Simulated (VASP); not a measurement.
# GaPt (P2_13) in VASP: further runs

Runs on GaPt. Level: PBEsol. Tasks: relaxation of the atoms, single point.

Program: VASP 6.6.1. These are calculated values, not measurements. Logs are shortened: lines on timing, memory, paths and dates and some standing lists are left out, and cuts for length are marked.

### Step 1. The cell of the first run

The structure is cubic, space group P2_13 (No. 198). The conventional cell has a = 4.951 Å, b = 4.951 Å, c = 4.951 Å, α = 90.00°, β = 90.00°, γ = 90.00°. Within 3.5 Å of Ga (site symmetry 3) lie 7 Pt at 2.62 to 2.70 Å and 6 Ga at 3.06 Å. Pt (site symmetry 3) has 7 Ga at 2.62 to 2.70 Å and 6 Pt at 3.05 Å within 3.5 Å.

### Step 2. Relaxation of the atoms, PBEsol (15.17 Å³/atom)

INCAR reads:

```
PREC     = Accurate       # precision mode
ENCUT    = 450            # plane-wave cutoff, eV
EDIFF    = 1E-7           # SCF threshold, eV
ISMEAR   = 0              # smearing method
SIGMA    = 0.1            # smearing width, eV
LREAL    = False          # projectors in reciprocal space
LASPH    = True           # aspherical terms in the spheres
NELM     = 120            # most SCF steps
ALGO     = Normal         # electronic algorithm
ISIF     = 2              # what is computed and relaxed
LWAVE    = False          # write WAVECAR
LCHARG   = False          # write CHGCAR
GGA      = PS             # functional
IBRION   = 2              # ionic algorithm
NSW      = 50             # ionic steps
EDIFFG   = -0.01          # ionic threshold
GGA_COMPAT= False        
NELMIN   = 4            
KPAR     = 4
```

KPOINTS reads:

```
regular mesh
0
Gamma
  8 8 8
```

POSCAR reads:

```
GaPt
1.0
    4.9510633959      0.0000000000      0.0000000000
    0.0000000000      4.9510633959      0.0000000000
    0.0000000000      0.0000000000      4.9510633959
Ga Pt
4 4
Direct
    0.0931698196      0.0931698196      0.0931698196
    0.4068301804      0.9068301804      0.5931698196
    0.9068301804      0.5931698196      0.4068301804
    0.5931698196      0.4068301804      0.9068301804
    0.3981862117      0.3981862117      0.3981862117
    0.1018137883      0.6018137883      0.8981862117
    0.6018137883      0.8981862117      0.1018137883
    0.8981862117      0.1018137883      0.6018137883
```

Potentials or basis: VASP PAW PBE potentials, release 64 (Ga_d, Pt).

The run is started by

```bash
cat potpaw_PBE.64/Ga_d/POTCAR potpaw_PBE.64/Pt/POTCAR > POTCAR
mpirun -np 4 vasp_std > vasp.out
```

OUTCAR:

```text
PREC = Accurate
   ENCUT = 450
   EDIFF = 1E-7
   ISMEAR = 0
   LREAL = False
   LASPH = True
   NELM = 120
   ISIF = 2
   GGA = PS
   IBRION = 2
   NSW = 50
   EDIFFG = -0.01
   NELMIN = 4

 ion  position               nearest neighbor table
   1  0.093  0.093  0.093-   5 2.62   6 2.62   7 2.62   8 2.62   6 2.70   8 2.70   7 2.70
   2  0.407  0.907  0.593-   6 2.62   5 2.62   7 2.62   8 2.62   7 2.70   5 2.70   8 2.70
   3  0.907  0.593  0.407-   7 2.62   6 2.62   5 2.62   8 2.62   8 2.70   6 2.70   5 2.70
   4  0.593  0.407  0.907-   8 2.62   6 2.62   7 2.62   5 2.62   6 2.70   5 2.70   7 2.70
   5  0.398  0.398  0.398-   1 2.62   2 2.62   3 2.62   4 2.62   2 2.70   4 2.70   3 2.70   6 3.05
                             7 3.05   8 3.05   6 3.05   7 3.05   8 3.05
   6  0.102  0.602  0.898-   2 2.62   1 2.62   3 2.62   4 2.62   3 2.70   1 2.70   4 2.70   8 3.05
                             5 3.05   5 3.05   8 3.05   7 3.05   7 3.05
   7  0.602  0.898  0.102-   3 2.62   2 2.62   1 2.62   4 2.62   4 2.70   2 2.70   1 2.70   8 3.05
                             5 3.05   8 3.05   5 3.05   6 3.05   6 3.05
   8  0.898  0.102  0.602-   4 2.62   2 2.62   3 2.62   1 2.62   2 2.70   1 2.70   3 2.70   7 3.05
                             5 3.05   7 3.05   6 3.05   6 3.05   5 3.05

  LATTYP: Found a simple cubic cell.
 ALAT       =     4.9510633959

  Lattice vectors:

 A1 = (   4.9510633959,   0.0000000000,   0.0000000000)
 A2 = (   0.0000000000,   4.9510633959,   0.0000000000)
 A3 = (   0.0000000000,   0.0000000000,   4.9510633959)

Analysis of symmetry for initial positions (statically):
=====================================================================
 Subroutine PRICEL returns:
 Original cell was already a primitive cell.

 Routine SETGRP: Setting up the symmetry group for a
 simple cubic supercell.

 Subroutine GETGRP returns: Found 12 space group operations
 (whereof  3 operations were pure point group operations)
 out of a pool of 48 trial point group operations.

The static configuration has the point symmetry C_3 .
 The point group associated with its full space group is T   .

Analysis of symmetry for dynamics (positions and initial velocities):
=====================================================================
 Subroutine PRICEL returns:
 Original cell was already a primitive cell.

 Routine SETGRP: Setting up the symmetry group for a
 simple cubic supercell.

 Subroutine GETGRP returns: Found 12 space group operations
 (whereof  3 operations were pure point group operations)
 out of a pool of 48 trial point group operations.

The dynamic configuration has the point symmetry C_3 .
 The point group associated with its full space group is T   .

 Subroutine INISYM returns: Found 12 space group operations
 (whereof  3 operations are pure point group operations),
 and found     1 'primitive' translations

----------------------------------------------------------------------------------------

                                     Primitive cell

  volume of cell :     121.3656

  direct lattice vectors                    reciprocal lattice vectors
     4.951063396  0.000000000  0.000000000     0.201976812  0.000000000  0.000000000
     0.000000000  4.951063396  0.000000000     0.000000000  0.201976812  0.000000000
     0.000000000  0.000000000  4.951063396     0.000000000  0.000000000  0.201976812

  length of vectors
     4.951063396  4.951063396  4.951063396     0.201976812  0.201976812  0.201976812

  position of ions in fractional coordinates (direct lattice)
     0.093169820  0.093169820  0.093169820
     0.406830180  0.906830180  0.593169820
     0.906830180  0.593169820  0.406830180
     0.593169820  0.406830180  0.906830180
     0.398186212  0.398186212  0.398186212
     0.101813788  0.601813788  0.898186212
     0.601813788  0.898186212  0.101813788
     0.898186212  0.101813788  0.601813788

  ion indices of the primitive-cell ions
   primitive index   ion index
                 1           1
                 2           2
                 3           3
                 4           4
                 5           5
                 6           6
                 7           7
                 8           8

----------------------------------------------------------------------------------------

 KPOINTS: regular mesh

Automatic generation of k-mesh.
 Grid dimensions read from file:
 generate k-points for:    8    8    8

 Generating k-lattice:

  Cartesian coordinates                     Fractional coordinates (reciprocal lattice)
     0.025247101  0.000000000  0.000000000     0.125000000  0.000000000  0.000000000
     0.000000000  0.025247101  0.000000000     0.000000000  0.125000000  0.000000000
     0.000000000  0.000000000  0.025247101     0.000000000  0.000000000  0.125000000

  Length of vectors
     0.025247101  0.025247101  0.025247101

  Shift w.r.t. Gamma in fractional coordinates (k-lattice)
     0.000000000  0.000000000  0.000000000

 Subroutine IBZKPT returns following result:
 ===========================================

 Found     45 irreducible k-points:

 Following reciprocal coordinates:
            Coordinates               Weight
  0.000000  0.000000  0.000000      1.000000
  0.125000  0.000000  0.000000      6.000000
  0.250000  0.000000  0.000000      6.000000
  0.375000  0.000000  0.000000      6.000000
  0.500000  0.000000  0.000000      3.000000
  0.125000  0.125000  0.000000     12.000000
[... 16 lines left out ...]
  0.250000  0.125000  0.125000     24.000000
  0.375000  0.125000  0.125000     24.000000
 [... further k-points ...]
   k-points           NKPTS =     45   k-points in BZ     NKDIM =     45   number of bands    NBANDS=     55
   number of dos      NEDOS =    301   number of ions     NIONS =      8
   total plane-waves  NPLWV =  46656
   dimension x,y,z NGX =    36 NGY =   36 NGZ =   36
   dimension x,y,z NGXF=    72 NGYF=   72 NGZF=   72
   ions per type =               4   4
   NGX,Y,Z   is equivalent  to a cutoff of  12.09, 12.09, 12.09 a.u.
   NGXF,Y,Z  is equivalent  to a cutoff of  24.18, 24.18, 24.18 a.u.
 SYSTEM =  unknown system
   PREC   = accura    normal or accurate (medium, high low for compatibility)
   ISTART =      0    job   : 0-new  1-cont  2-samecut
   ICHARG =      2    charge: 1-file 2-atom 10-const
   ISPIN  =      1    spin polarized calculation?
   LNONCOLLINEAR =      F non collinear calculations
   LSORBIT =      F    spin-orbit coupling
   LASPH  =      T    aspherical Exc in radial PAW
   ENCUT  =  450.0 eV  33.07 Ry    5.75 a.u.   8.56  8.56  8.56*2*pi/ulx,y,z
   NELM   =    120;   NELMIN=  4; NELMDL= -5     # of ELM steps
   EDIFF  = 0.1E-06   stopping-criterion for ELM
   LREAL  =      F    real-space projection
   EDIFFG = -.1E-01   stopping-criterion for IOM
   NSW    =     50    number of steps for IOM
   IBRION =      2    ionic relax: 0-MD 1-quasi-New 2-CG
   NFREE  =      1    steps in history (QN), initial steepest desc. (CG)
   ISIF   =      2    stress and relaxation
   ISYM   =      2    0-nonsym 1-usesym 2-fastsym
   POTIM  = 0.5000    time-step for ionic-motion
   TEBEG  =    0.0;   TEEND  =   0.0 temperature during run
   PSTRESS=    0.0 pullay stress
   NELECT =      92.0000    total number of electrons
   NUPDOWN=      -1.0000    fix difference up-down
   EMIN   =  10.00;   EMAX   =-10.00  energy-range for DOS
   EFERMI =   0.00;   METHOD = LEGACY
   ISMEAR =     0;   SIGMA  =   0.10  broadening in eV -4-tet -1-fermi 0-gaus
   EFERMI_NEDOS =   21; number of points for ismear=-14 and -15
   IALGO  =     38    algorithm
   IMIX   =      4    mixing-type and parameters
     AMIX     =   0.40;   BMIX     =  1.00
     AMIX_MAG =   1.60;   BMIX_MAG =  1.00
  volume/ion in A,a.u.               =      15.17       102.38
  Fermi-wavevector in a.u.,A,eV,Ry     =   1.492699  2.820792 30.315832  2.228151
  Thomas-Fermi vector in A             =   2.605194
   LORBIT       =      0    0 simple, 1 ext, 2 COOP (PROOUT), +10 PAW based schemes
   GGA     = PS    functional components
   LHFCALC =     F    Hartree Fock is set to
   AEXX    =    0.0000 exact exchange contribution
   IVDW    =     0    specifies the selected vdW correction
   LEPSILON=     F    determine dielectric tensor
   LRPA    =     F    only Hartree local field effects (RPA)
 conjugate gradient relaxation of ions
 non-spin polarized calculation
 Gauss-broadening in eV      SIGMA  =   0.10
  energy-cutoff  :      450.00
  volume of cell :      121.37
 maximum number of plane-waves:      2666
 NGX is ok and might be reduce to    36
   NGX = 17   NGY = 17   NGZ = 17

--------------------------------------- Ionic step        1  -------------------------------------------

 number of electron      92.0000005 magnetization

 Free energy of the ion-electron system (eV)
  ---------------------------------------------------
  ext. energy  EPLUGINS =         0.00000000
  ---------------------------------------------------
  free energy    TOTEN  =       -46.48730567 eV

  energy without entropy =      -46.47774533  energy(sigma->0) =      -46.48252550

------------------------ aborting loop because EDIFF is reached ----------------------------------------

  FORCE on cell =-STRESS in cart. coord.  units (eV):
  Direction    XX          YY          ZZ          XY          YZ          ZX
  --------------------------------------------------------------------------------------
  -------------------------------------------------------------------------------------
  Total       -4.1228560     -4.1228560     -4.1228560     -0.0000000      0.0000000     -0.0000000
  in kB      -54.4268614    -54.4268614    -54.4268614     -0.0000000      0.0000000     -0.0000000
  external PRESSURE =     -54.4268614 kB  Pullay stress =       0.0000000 kB
[... 195 lines left out ...]
  energy  without entropy=      -46.4795519386  energy(sigma->0) =      -46.48426728

--------------------------------------- Ionic step        6  -------------------------------------------

 number of electron      92.0000009 magnetization

 Free energy of the ion-electron system (eV)
  ---------------------------------------------------
  ext. energy  EPLUGINS =         0.00000000
  ---------------------------------------------------
  free energy    TOTEN  =       -46.48914897 eV

  energy without entropy =      -46.47967052  energy(sigma->0) =      -46.48440974

 E-fermi :   9.2089     XC(G=0): -12.9289

 val. band max:        9.1869527900   @ k =   0.3750   0.3750   0.0000
 cond. band min:       9.2121346444   @ k =   0.5000   0.3750   0.0000
 fundamental gap:      0.0251818544
 Fermi energy:         9.2088572248

 k-point     1 :       0.0000    0.0000    0.0000
  band No.  band energies     occupation
      1      -5.7080      2.00000
      2      -5.7080      2.00000
      3      -5.7080      2.00000
      4      -5.6919      2.00000
      5      -5.6919      2.00000
      6      -5.6919      2.00000
[... 1381 lines left out ...]
     54      14.2650      0.00000
     55      14.7076      0.00000

 [... further k-points ...]
[... 5 lines left out ...]
  --------------------------------------------------------------------------------------
  -------------------------------------------------------------------------------------
  Total       -3.9772000     -3.9772000     -3.9772000      0.0000000     -0.0000000      0.0000000
  in kB      -52.5040199    -52.5040199    -52.5040199      0.0000000     -0.0000000      0.0000000
  external PRESSURE =     -52.5040199 kB  Pullay stress =       0.0000000 kB
[... 23 lines left out ...]
  FREE ENERGIE OF THE ION-ELECTRON SYSTEM (eV)
  ---------------------------------------------------
  free  energy   TOTEN  =       -46.4891489681 eV

  energy  without entropy=      -46.4796705207  energy(sigma->0) =      -46.48440974

 reached required accuracy - stopping structural energy minimisation
```

It took 3.2 min on 4 MPI ranks of AMD EPYC 7R13 (Zen 3), shared host; peak memory 0.32 GiB.

Results:

```
Free energy               : -46.4891 eV
Energy gained by relaxing : 0.2 meV/atom
Ionic steps               : 6
Pressure after relaxing   : -5.3 GPa
Band gap on the k mesh    : zero (bands 46 and 47 overlap by 1.17 eV)
```

The path:
```tsv
step	energy change (eV)	largest force (eV/Å)	pressure (GPa)
1	0.0000	0.0435	-5.44
2	-0.0006	0.0381	-5.41
3	-0.0014	0.0220	-5.31
4	-0.0014	0.0232	-5.31
5	-0.0017	0.0142	-5.28
6	-0.0018	0.0009	-5.25
```

Final structure:
```cif
data_structure
_symmetry_space_group_name_H-M 'P 1'
_symmetry_Int_Tables_number 1
_cell_length_a 4.9511
_cell_length_b 4.9511
_cell_length_c 4.9511
_cell_angle_alpha 90.000
_cell_angle_beta 90.000
_cell_angle_gamma 90.000
_cell_volume 121.37
loop_
_atom_site_label
_atom_site_type_symbol
_atom_site_fract_x
_atom_site_fract_y
_atom_site_fract_z
_atom_site_occupancy
Ga1 Ga 0.09252 0.09252 0.09252 1
Ga2 Ga 0.40748 0.90748 0.59252 1
Ga3 Ga 0.90748 0.59252 0.40748 1
Ga4 Ga 0.59252 0.40748 0.90748 1
Pt1 Pt 0.39632 0.39632 0.39632 1
Pt2 Pt 0.10368 0.60368 0.89632 1
Pt3 Pt 0.60368 0.89632 0.10368 1
Pt4 Pt 0.89632 0.10368 0.60368 1
```

Levels at points of the mesh, in eV from the Fermi level:
```tsv
k point	band 43	band 44	band 45	band 46	band 47	band 48	band 49	band 50
(0.00, 0.00, 0.00)	-1.42	-1.42	-0.19	-0.19	-0.19	3.17	3.17	3.17
(0.50, 0.00, 0.00)	-1.39	-1.39	-0.66	-0.66	1.26	1.26	1.90	1.90
(0.50, 0.50, 0.00)	-1.98	-1.98	0.38	0.38	0.80	0.80	2.47	2.47
(0.50, 0.50, 0.50)	-2.19	-2.19	-0.80	-0.80	-0.80	-0.80	5.46	5.46
```

Caveat: the PAW data sets were made with another functional, which shifts forces and pressure a little; spin-orbit coupling is left out, which moves the levels of the heavy elements.

### Step 3. Relaxation of the atoms, PBEsol (13.85 Å³/atom)

This run uses another cell than the first one, of 13.85 Å³/atom.

INCAR reads:

```
SYSTEM = GaPt
PREC = Accurate
ENCUT = 450
EDIFF = 1E-7
ISMEAR = 0
SIGMA = 0.1
LREAL = .FALSE.
LASPH = .TRUE.
NELM = 120
ALGO = Normal
ISIF = 2
LWAVE = .FALSE.
LCHARG = .FALSE.
GGA = PS
IBRION = 2
NSW = 50
EDIFFG = -0.01
GGA_COMPAT = .FALSE.
NELMIN = 4
KPAR = 4
```

KPOINTS reads:

```
Automatic mesh
0
G
  8 8 8
  0 0 0
```

POSCAR reads:

```
GaPt
1.0
    4.8024409136      0.0000000000      0.0000000000
    0.0000000000      4.8024409136      0.0000000000
    0.0000000000      0.0000000000      4.8024409136
Ga Pt
4 4
Direct
    0.0936473762      0.0936473762      0.0936473762
    0.4063526238      0.9063526238      0.5936473762
    0.9063526238      0.5936473762      0.4063526238
    0.5936473762      0.4063526238      0.9063526238
    0.3995318889      0.3995318889      0.3995318889
    0.1004681111      0.6004681111      0.8995318889
    0.6004681111      0.8995318889      0.1004681111
    0.8995318889      0.1004681111      0.6004681111
```

Potentials or basis: VASP PAW PBE potentials, release 64 (Ga_d, Pt).

The run is started by

```bash
cat potpaw_PBE.64/Ga_d/POTCAR potpaw_PBE.64/Pt/POTCAR > POTCAR
mpirun -np 4 vasp_std > vasp.out
```

Run time: 2.6 min. Hardware: 4 MPI ranks of Intel Xeon Platinum 8259CL at 2.50GHz (Skylake/Cascade Lake), shared host; peak memory 0.33 GiB.

It converged, with:

```yaml
Free_energy: -46.2422 eV
Energy_gained_by_relaxing: 0.1 meV/atom
Ionic_steps: 4
Pressure_after_relaxing: 14.4 GPa
Largest_force_after_relaxing: 0.007 eV/Å
Band_gap_on_the_k_mesh: zero (bands 46 and 47 overlap by 1.21 eV)
```

Forces in eV/Å, atoms in the order of the input:
```
Ga  -0.004 -0.004 -0.004
Ga   0.004  0.004 -0.004
Ga   0.004 -0.004  0.004
Ga  -0.004  0.004  0.004
Pt   0.004  0.004  0.004
Pt  -0.004 -0.004  0.004
Pt  -0.004  0.004 -0.004
Pt   0.004 -0.004 -0.004
```

Step by step:
| step | energy change (eV) | largest force (eV/Å) | pressure (GPa) |
| --- | --- | --- | --- |
| 1 | 0.0000 | 0.0495 | 14.44 |
| 2 | -0.0007 | 0.0330 | 14.40 |
| 3 | -0.0010 | 0.0135 | 14.36 |
| 4 | -0.0011 | 0.0069 | 14.36 |

Final structure:
```
Ga Pt
1.0
     4.80244    0.00000    0.00000
     0.00000    4.80244    0.00000
     0.00000    0.00000    4.80244
Ga Pt
4 4
Direct
  0.09419 0.09419 0.09419
  0.40581 0.90581 0.59419
  0.90581 0.59419 0.40581
  0.59419 0.40581 0.90581
  0.40028 0.40028 0.40028
  0.09972 0.59972 0.90028
  0.59972 0.90028 0.09972
  0.90028 0.09972 0.59972
```

Levels at points of the mesh, in eV from the Fermi level:
| k point | band 42 | band 43 | band 44 | band 45 | band 46 | band 47 | band 48 | band 49 | band 50 | band 51 |
| --- | --- | --- | --- | --- | --- | --- | --- | --- | --- | --- |
| (0.00, 0.00, 0.00) | -1.56 | -1.56 | -1.56 | -0.16 | -0.16 | -0.16 | 3.51 | 3.51 | 3.51 | 4.69 |
| (0.50, 0.00, 0.00) | -2.39 | -1.56 | -1.56 | -0.66 | -0.66 | 1.46 | 1.46 | 2.25 | 2.25 | 4.59 |
| (0.50, 0.50, 0.00) | -2.51 | -2.17 | -2.17 | 0.34 | 0.34 | 0.94 | 0.94 | 2.81 | 2.81 | 3.02 |
| (0.50, 0.50, 0.50) | -2.44 | -2.44 | -2.44 | -0.88 | -0.88 | -0.88 | -0.88 | 5.90 | 5.90 | 5.90 |

Caveat: the PAW data sets were made with another functional, which shifts forces and pressure a little; spin-orbit coupling is left out, which moves the levels of the heavy elements.

(Continued in part 2 of 2.)

The gap in the log of VASP goes by the Fermi energy; the results here count the filled bands.